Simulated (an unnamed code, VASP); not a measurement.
# Cross-check of Sr2NiWO6 between VASP and the unnamed code

Aim: how closely do two programs agree when they are given the same cell, functional and k mesh? The cell is taken from a series of VASP runs on this material, whose earlier steps may have relaxed, scaled or displaced it; both programs get it as it stands.

Main program and level: unnamed code; plane waves, with VASP 6.6.1 beside it; single point at PBE, DFT+U.

### 1. The structure

It takes space group I4/m (No. 87, tetragonal). Conventional cell: a = 5.557 Å, b = 5.557 Å, c = 7.913 Å, α = 90.00°, β = 90.00°, γ = 90.00°. Nearest to Sr lie 12 O at 2.62 to 2.97 Å. Ni has 6 O at 2.02 to 2.04 Å nearest. Nearest to W lie 6 O at 1.92 to 1.94 Å. O has 1 W at 1.92 Å and 1 Ni at 2.04 Å and 4 Sr at 2.62 to 2.97 Å nearest. Nearest to O lie 1 W at 1.94 Å and 1 Ni at 2.02 Å and 4 Sr at 2.78 Å. Farther neighbours and most contacts between anions are not listed.

### 2. The unnamed code: single point, PBE, DFT+U

The unnamed code runs on its default PAW (the set named soft_2) files.

A single point gives forces, pressure and levels at one fixed geometry, so differences don't come from the geometry; what else differs is listed under the comparison.

Contents of input.yaml:

```yaml
crystal:
  lattice:
    - [-2.77855, 2.77855, 3.95655]
    - [5.5571, -5.5571, 7.9131]
    - [2.77855, 2.77855, -3.95655]
  atoms:
    - { symbol: Sr, position: [0.75, 0.125, 0.5] }
    - { symbol: Sr, position: [0.75, 0.625, 0.5] }
    - { symbol: Sr, position: [0.25, 0.375, 0.5] }
    - { symbol: Sr, position: [0.25, 0.875, 0.5] }
    - { symbol: Ni, position: [0.0, 0.0, 0.0], spin: 2.0 }
    - { symbol: Ni, position: [0.0, 0.5, 0.0], spin: -2.0 }
    - { symbol: W, position: [0.5, 0.25, 0.0] }
    - { symbol: W, position: [0.5, 0.75, 0.0] }
    - { symbol: O, position: [0.227, 0.1445, 0.516] }
    - { symbol: O, position: [0.227, 0.6445, 0.516] }
    - { symbol: O, position: [0.289, 0.3865, 0.062] }
    - { symbol: O, position: [0.289, 0.8865, 0.062] }
    - { symbol: O, position: [0.773, 0.3555, 0.484] }
    - { symbol: O, position: [0.773, 0.8555, 0.484] }
    - { symbol: O, position: [0.711, 0.1135, 0.938] }
    - { symbol: O, position: [0.711, 0.6135, 0.938] }
    - { symbol: O, position: [0.255, 0.1275, 0.0] }
    - { symbol: O, position: [0.255, 0.6275, 0.0] }
    - { symbol: O, position: [0.745, 0.3725, 0.0] }
    - { symbol: O, position: [0.745, 0.8725, 0.0] }
hamiltonian:
  xc: pbe
  pseudopotentials: { kind: paw }
  hubbard: { sites: [{ species: Ni, l: d, u_eff: 6.0 }] }
magnetization:
  spin_polarized: true
kpoints:
  mp_grid: { grid: [6, 3, 6] }
scf:
  occupations: { method: fermi_dirac, width: 0.1 }
  n_extra_bands: 13
output:
  forces: true
  stress: true
  eigenvalues: true
  write_density: true
  write_potential: true
  elf: true
  volumetric_format: npy
```

Command:

```sh
dft run input.yaml --threads 8 --pin off --max-ram 18432MiB --backend cpu --events-out ev --progress --plain --runs-dir out
```

Numbers of over 12 decimals in the logs are rounded to 6 here.

Output:

```text
Sr: projections on atomic orbitals take those of the free atom [Ar 3d10] 4s2 4p6 5s2, of charge +0.00 (hamiltonian.pseudopotentials.projection_atoms); the dataset's partial waves leave at most 2.8e-6 of an orbital's norm unspanned inside its sphere
Ni: projections on atomic orbitals take those of the free atom [Ne] 3s2 3p6 3d8 4s2, of charge +0.00 (hamiltonian.pseudopotentials.projection_atoms); the dataset's partial waves leave at most 1.6e-6 of an orbital's norm unspanned inside its sphere
W: projections on atomic orbitals take those of the free atom [Kr 4d10 4f14] 5s2 5p6 5d4 6s2, of charge +0.00 (hamiltonian.pseudopotentials.projection_atoms); the dataset's partial waves leave at most 6.5e-5 of an orbital's norm unspanned inside its sphere
O: projections on atomic orbitals take those of the free atom [He] 2s2 2p4, of charge +0.00 (hamiltonian.pseudopotentials.projection_atoms); the dataset's partial waves leave at most 1.9e-8 of an orbital's norm unspanned inside its sphere
scf.n_extra_bands = 13 over 88 filled bands (N_el = 176.0): the run solves 101 bands
Engine: dft, aarch64-unknown-linux-gnu
Pseudopotentials: kind: paw
Pseudopotential: Sr, paw, valence charge 10, recommended cutoff 420 eV (normal), Sr.paw
Pseudopotential: Ni, paw, valence charge 18, recommended cutoff 420 eV (normal), Ni.paw
Pseudopotential: W, paw, valence charge 14, recommended cutoff 420 eV (normal), W.paw
Pseudopotential: O, paw, valence charge 6, recommended cutoff 420 eV (normal), O.paw
Functional definition: PBE
  parameter kappa = 0.804
  parameter beta = 0.066725
  exchange = pbe_x(kappa = kappa, mu = beta*pi^2/3)
  correlation = pbe_c(beta = beta)
Crystal: 20 atoms, lattice volume = 244.367 Å³
Basis set: ecut = 420 eV, 4801 PW (Γ), exchange–correlation on 80×150×80 points (8 copies of the dense FFT grid, shifted against one another)
Bands: 101, of which v1, the nominal top of the filled ones, is band 88 counted from 1 (87 counted from 0)
Symmetry: 2 space group operations
Space group: P-1 (ITA 2), of the structure as read, at distance tolerance 6.3e-5 Å
Magnetic group: BNS 2.7 (UNI 7), of the structure as read, at distance tolerance 6.3e-5 Å
k-points: 56 of 108
Non-local potential: Sr, projectors of the file, l = 0: 3, l = 1: 2, l = 2: 2
Non-local potential: Ni, projectors of the file, l = 0: 3, l = 1: 2, l = 2: 3, l = 3: 1
Non-local potential: W, projectors of the file, l = 0: 3, l = 1: 2, l = 2: 2, l = 3: 1
Non-local potential: O, projectors of the file, l = 0: 2, l = 1: 2, l = 2: 1
PAW form: soft (Blöchl's): semilocal exchange-correlation on the pseudo side does not see the compensation charge
PAW one-centre angular grid: Sr, 110 points (default); XC on 64 Gauss nodes
PAW one-centre angular grid: Ni, 590 points (default); XC on 64 Gauss nodes
PAW one-centre angular grid: W, 590 points (default); XC on 64 Gauss nodes
PAW one-centre angular grid: O, 110 points (default); XC on 64 Gauss nodes
Initial density: superposition of atomic densities (chi_scale 0.1, normalization cell, long waves kept (reshape's long-wave potential 0.01 eV rms))
Starting moments: Σ|m| = 4 μB on 2 of 20 sites
Starting magnetic order: antiferromagnet; a translation exchanges its spin sublattices: spin-degenerate at every k-point
Initial wavefunctions: pseudopotential atomic-orbital guess
Functional: x = pbe(κ = 0.804, μ = 0.219515), c = pbe(β = 0.066725)
the translation (0, 0.5, 0) carries every atom to within crystal.symmetry.tolerance of an atom of its element with the starting moment reversed, but both spin channels are solved: the dense FFT box has an odd point count along it
SCF iter   1: F=—  HF=-53473.587256 eV  |F-HF|=—  |Δ(HF+E_count)|=         —  Δρ=1.43e-1 (↑1.43e-1 ↓1.43e-1)  dr2=1.67e2  dr2_m=1.27e1  M=-0.000 μB ∫|m|=0.941 μB  β_m=0.30  ethr=3.10e-3  ⟨swp⟩=8.6  Hψ=51901  notcnv=0  defer=342
preconditioner: auto → Kerker (q_TF=auto, 2.583 Å⁻¹)  [metal: Δε(μ)=0.023 eV  Ē_g=13.352 eV  σ=0.100 eV  W_gap=0.06  n_scr=60 (ndim 8)  ℏωp=27.7 eV  f_vac=0.000  D(μ)=13.82/eV (n_scr^D=134)]
spin=Collinear: Kerker preconditioning applied to the charge; magnetization (m = ρ↑ − ρ↓) channel mixes plain (no charge-response kernel on spin).
SCF iter   2: F=—  HF=-53453.234048 eV  |F-HF|=—  |Δ(HF+E_count)|=    2.04e1  Δρ=4.22e-2 (↑4.22e-2 ↓4.22e-2)  dr2=3.15e1  dr2_m=5.42e-1  M=0.000 μB ∫|m|=3.576 μB  β_m=1.00  ethr=3.10e-3  ⟨swp⟩=4.8  Hψ=30604  notcnv=0  defer=492
preconditioner: auto → Resta (q_TF=auto, 2.583 Å⁻¹)  ε∞=5.8  [insulator: Δε(μ)=1.241 eV  Ē_g=12.668 eV  σ=0.100 eV  W_gap=1.00  n_scr=60 (ndim 8)  ℏωp=27.7 eV  f_vac=0.000  D(μ)=0.05/eV (n_scr^D=0)  ε∞_Penn≈5.8]
spin=Collinear: Resta preconditioning applied to the charge; magnetization (m = ρ↑ − ρ↓) channel mixes plain (no charge-response kernel on spin).
SCF iter   3: F=—  HF=-53448.075432 eV  |F-HF|=—  |Δ(HF+E_count)|=    5.16e0  Δρ=2.44e-2 (↑2.44e-2 ↓2.44e-2)  dr2=9.93e0  dr2_m=1.01e-1  M=0.000 μB ∫|m|=3.821 μB  β_m=1.00  ethr=3.10e-3  ⟨swp⟩=4.2  Hψ=24696  notcnv=0  defer=534
[...]
SCF iter  10: F=—  HF=-53449.497864 eV  |F-HF|=—  |Δ(HF+E_count)|=   5.58e-3  Δρ=1.06e-3 (↑1.06e-3 ↓1.06e-3)  dr2=7.74e-3  dr2_m=1.03e-3  M=0.000 μB ∫|m|=4.013 μB  β_m=0.61  ethr=1.61e-5  ⟨swp⟩=3.1  Hψ=24441  notcnv=0  defer=116
SCF iter  11: F=—  HF=-53449.496140 eV  |F-HF|=—  |Δ(HF+E_count)|=   1.72e-3  Δρ=3.31e-4 (↑3.31e-4 ↓3.31e-4)  dr2=1.17e-3  dr2_m=6.32e-5  M=0.000 μB ∫|m|=4.006 μB  β_m=0.63  ethr=4.40e-6  ⟨swp⟩=2.0  Hψ=17003  notcnv=0  defer=116
SCF iter  12: F=—  HF=-53449.495948 eV  |F-HF|=—  |Δ(HF+E_count)|=   1.92e-4  Δρ=1.10e-4 (↑1.10e-4 ↓1.10e-4)  dr2=1.48e-4  dr2_m=4.93e-6  M=0.000 μB ∫|m|=4.004 μB  β_m=0.75  ethr=6.63e-7  ⟨swp⟩=2.0  Hψ=15922  notcnv=0  defer=116
SCF iter  13: F=—  HF=-53449.495927 eV  |F-HF|=—  |Δ(HF+E_count)|=   2.12e-5  Δρ=6.10e-5 (↑6.10e-5 ↓6.09e-5)  dr2=1.72e-5  dr2_m=2.69e-6  M=-0.000 μB ∫|m|=4.003 μB  β_m=0.87  ethr=8.43e-8  ⟨swp⟩=2.0  Hψ=18461  notcnv=0  defer=116
SCF iter  14: F=—  HF=-53449.495930 eV  |F-HF|=—  |Δ(HF+E_count)|=   2.43e-6  Δρ=1.31e-5 (↑1.31e-5 ↓1.31e-5)  dr2=4.35e-7  dr2_m=1.47e-7  M=0.000 μB ∫|m|=4.003 μB  β_m=0.94  ethr=9.79e-9  ⟨swp⟩=2.0  Hψ=20646  notcnv=0  defer=116
SCF iter  15: F=—  HF=-53449.495933 eV  |F-HF|=—  |Δ(HF+E_count)|=   2.94e-6  Δρ=1.17e-5 (↑1.17e-5 ↓1.17e-5)  dr2=4.19e-7  dr2_m=9.96e-8  M=-0.000 μB ∫|m|=4.003 μB  β_m=0.97  ethr=5.68e-11  ⟨swp⟩=24.2  Hψ=109880  notcnv=0
SCF iter  16: F=—  HF=-53449.495935 eV  |F-HF|=—  |Δ(HF+E_count)|=   2.43e-6  Δρ=1.30e-5 (↑1.30e-5 ↓1.30e-5)  dr2=1.02e-6  dr2_m=5.12e-8  M=0.000 μB ∫|m|=4.002 μB  β_m=0.98  ethr=2.38e-10  ⟨swp⟩=3.0  Hψ=22634  notcnv=0
SCF iter  17: F=—  HF=-53449.495937 eV  |F-HF|=—  |Δ(HF+E_count)|=   2.07e-6  Δρ=7.58e-6 (↑7.58e-6 ↓7.54e-6)  dr2=3.75e-7  dr2_m=9.34e-9  M=-0.000 μB ∫|m|=4.002 μB  β_m=0.99  ethr=2.38e-10  ⟨swp⟩=3.0  Hψ=23457  notcnv=0
SCF iter  18: F=-53449.495937 eV  HF=-53449.495937 eV  |F-HF|=3.07e-9  |Δ(HF+E_count)|=   3.65e-7  Δρ=1.83e-6 (↑1.83e-6 ↓1.71e-6)  dr2=1.73e-8  dr2_m=8.61e-10  M=0.000 μB ∫|m|=4.003 μB  ethr=5.68e-11  ⟨swp⟩=7.6  Hψ=86860  notcnv=0
SCF 1 converged in 18 iterations: F = -53449.495937 eV  dr2 = 1.73e-8
  greatest PAW one-centre occupation: 1.002 electrons in one spin orbital (limit 2), on the Ni atom at site 5 (counted from 0), in its partial waves of l = 1
SCF converged after 18 iterations
Magnetization: 0.0000 μB (88.0000 up, 88.0000 down)
Absolute magnetization: 4.0043 μB (∫|ρ↑−ρ↓|, with the PAW one-centre terms)
Spin contamination: 1.9959 ħ² per cell (⟨S²⟩ above its minimum at these occupations)
Per-site moments (μB) at R_I (Å): [(-0.000264672, 1.081956), (0.000264676, 1.081956), (0.000264676, 1.081956), (-0.000264672, 1.081956), (1.699322, 0.832359), (-1.699323, 0.832359), (2.1980669777174114e-8, 0.790928), (2.1980669802515497e-8, 0.790928), (0.027370, 0.790928), (-0.027370, 0.790928), (-0.025498, 0.790928), (0.025498, 0.790928), (-0.027370, 0.790928), (0.027370, 0.790928), (0.025498, 0.790928), (-0.025498, 0.790928), (0.026142, 0.79971766875), (-0.026142, 0.799718), (-0.026142, 0.79971766875), (0.026142, 0.799718)]
Free energy (F): -53449.495937 eV
Harris-Foulkes:  -53449.495937 eV  (|F-HF|=3.07e-9)
Internal energy: -53449.495937 eV  (E = F + TS)
E sigma→0 (E₀):  -53449.495937 eV
Entropy (-TS):   -0.000000 eV (-0.000 meV/atom)
Fermi energy:    11.819427 eV
--- Per-component energies (eV) ---
  E_band       = -1372.173027
  E_kinetic    = 4541.666623
  E_local      = -17499.312203  (includes V_loc(G=0)·N_el)
  E_nonlocal   = 2659.299194
  E_hartree    = 6667.759466
  E_xc         = -2285.495874
  E_vxc        = -2478.475394  (∫ρ·V_xc dr)
  E_hubbard    = 1.714499  (on-site DFT+U / exact-exchange correction)
  E_vhub       = -45.960311  (the Hubbard potential's part of the band-sum identity)
  E_paw        = -33057.881644  (= ΣΔE_a)
  E_vpaw       = -1884.952844  (= ΣTr[D̂ρ^β])
  E_aug_tail   = 0.030785  (compensation charges beyond the density's cutoff)
  E_ewald      = -14477.276782
  E_smearing   = -0.000000  (= −TS)
  E_closure    = -0.000000  (closes the sum)
  Σ components = -53449.495937   (vs F -53449.495937, Δ=0.00e0)
--- Forces (eV/Å), atoms counted from 1 ---
  atom   1  Sr    -0.00014075     0.00005670    -0.00012905
  atom   2  Sr    -0.00013934     0.00005603    -0.00013058
  atom   3  Sr     0.00013934    -0.00005603     0.00013058
  atom   4  Sr     0.00014075    -0.00005670     0.00012905
  atom   5  Ni     0.00000000     0.00000000     0.00000000
  atom   6  Ni     0.00000000     0.00000000     0.00000000
  atom   7  W      0.00000123     0.00000403     0.00000418
  atom   8  W     -0.00000123    -0.00000403    -0.00000418
  atom   9  O      0.21203900     0.06392202    -0.00052479
  atom  10  O      0.21204116     0.06392596    -0.00052461
  atom  11  O     -0.06306055     0.21331516     0.00057835
  atom  12  O     -0.06305995     0.21331465     0.00057868
  atom  13  O     -0.21204116    -0.06392596     0.00052461
  atom  14  O     -0.21203900    -0.06392202     0.00052479
  atom  15  O      0.06305995    -0.21331465    -0.00057868
  atom  16  O      0.06306055    -0.21331516    -0.00057835
  atom  17  O     -0.00074526    -0.00027740     0.69629666
  atom  18  O     -0.00074606    -0.00027646     0.69630146
  atom  19  O      0.00074606     0.00027646    -0.69630146
  atom  20  O      0.00074526     0.00027740    -0.69629666
  max |Σ_I F_I| component: 1.11e-16 eV/Å
--- Stress (GPa, compression-positive) ---
        5.242645       0.001391       0.000917
        0.001475       5.240967       0.000097
        0.000918       0.000097       4.521594
  P = ⅓ Tr σ = 5.0017 GPa (50.017 kbar)
--- Band table (eV; the first three rows and the last of 112) ---
  k-point 0 ↑: bands = [... 84 lower, 9.8642, 10.0699, 10.1648, 10.1650, 13.5684, 13.5684, 13.5903, 13.6408, ... 9 higher]
  k-point 1 ↑: bands = [... 84 lower, 9.9558, 9.9957, 10.0050, 10.1575, 13.5223, 13.6418, 13.7153, 13.7713, ... 9 higher]
  k-point 2 ↑: bands = [... 84 lower, 9.8238, 9.8687, 9.9848, 10.1355, 13.4439, 13.6800, 13.7197, 13.9040, ... 9 higher]
  k-point 55 ↓: bands = [... 84 lower, 9.7962, 9.9571, 10.0322, 10.0653, 13.4852, 13.6464, 13.8237, 13.9079, ... 9 higher]
Occupation matrices written to <dir>
```

Elapsed: 2.5 min, on 8 threads of Arm Neoverse N1, shared host; peak memory 3.1 GiB; 18 min of CPU time.

Reading the cycles: dr2 is the Hartree energy of the density residual (eV), the measure of convergence; HF is the Harris–Foulkes estimate of the energy, which meets the free energy F at convergence.

The run ends at a pressure of 5.00 GPa, with forces up to 0.70 eV/Å.

(Part 1 of 2 ends here.)

[Lines on the potential files, build, host, timing and source positions are cut from VASP's logs without a mark.]

[Logs are printed without paths, hosts, clocks, repeated set-up lines and the standing remarks that a program may print on its own settings, such as how far it seeks lower states.]

[Hosts, paths, dates, database ids (printed as entryN), source tags and the programs' standing remarks are cut or masked in the printed files.]
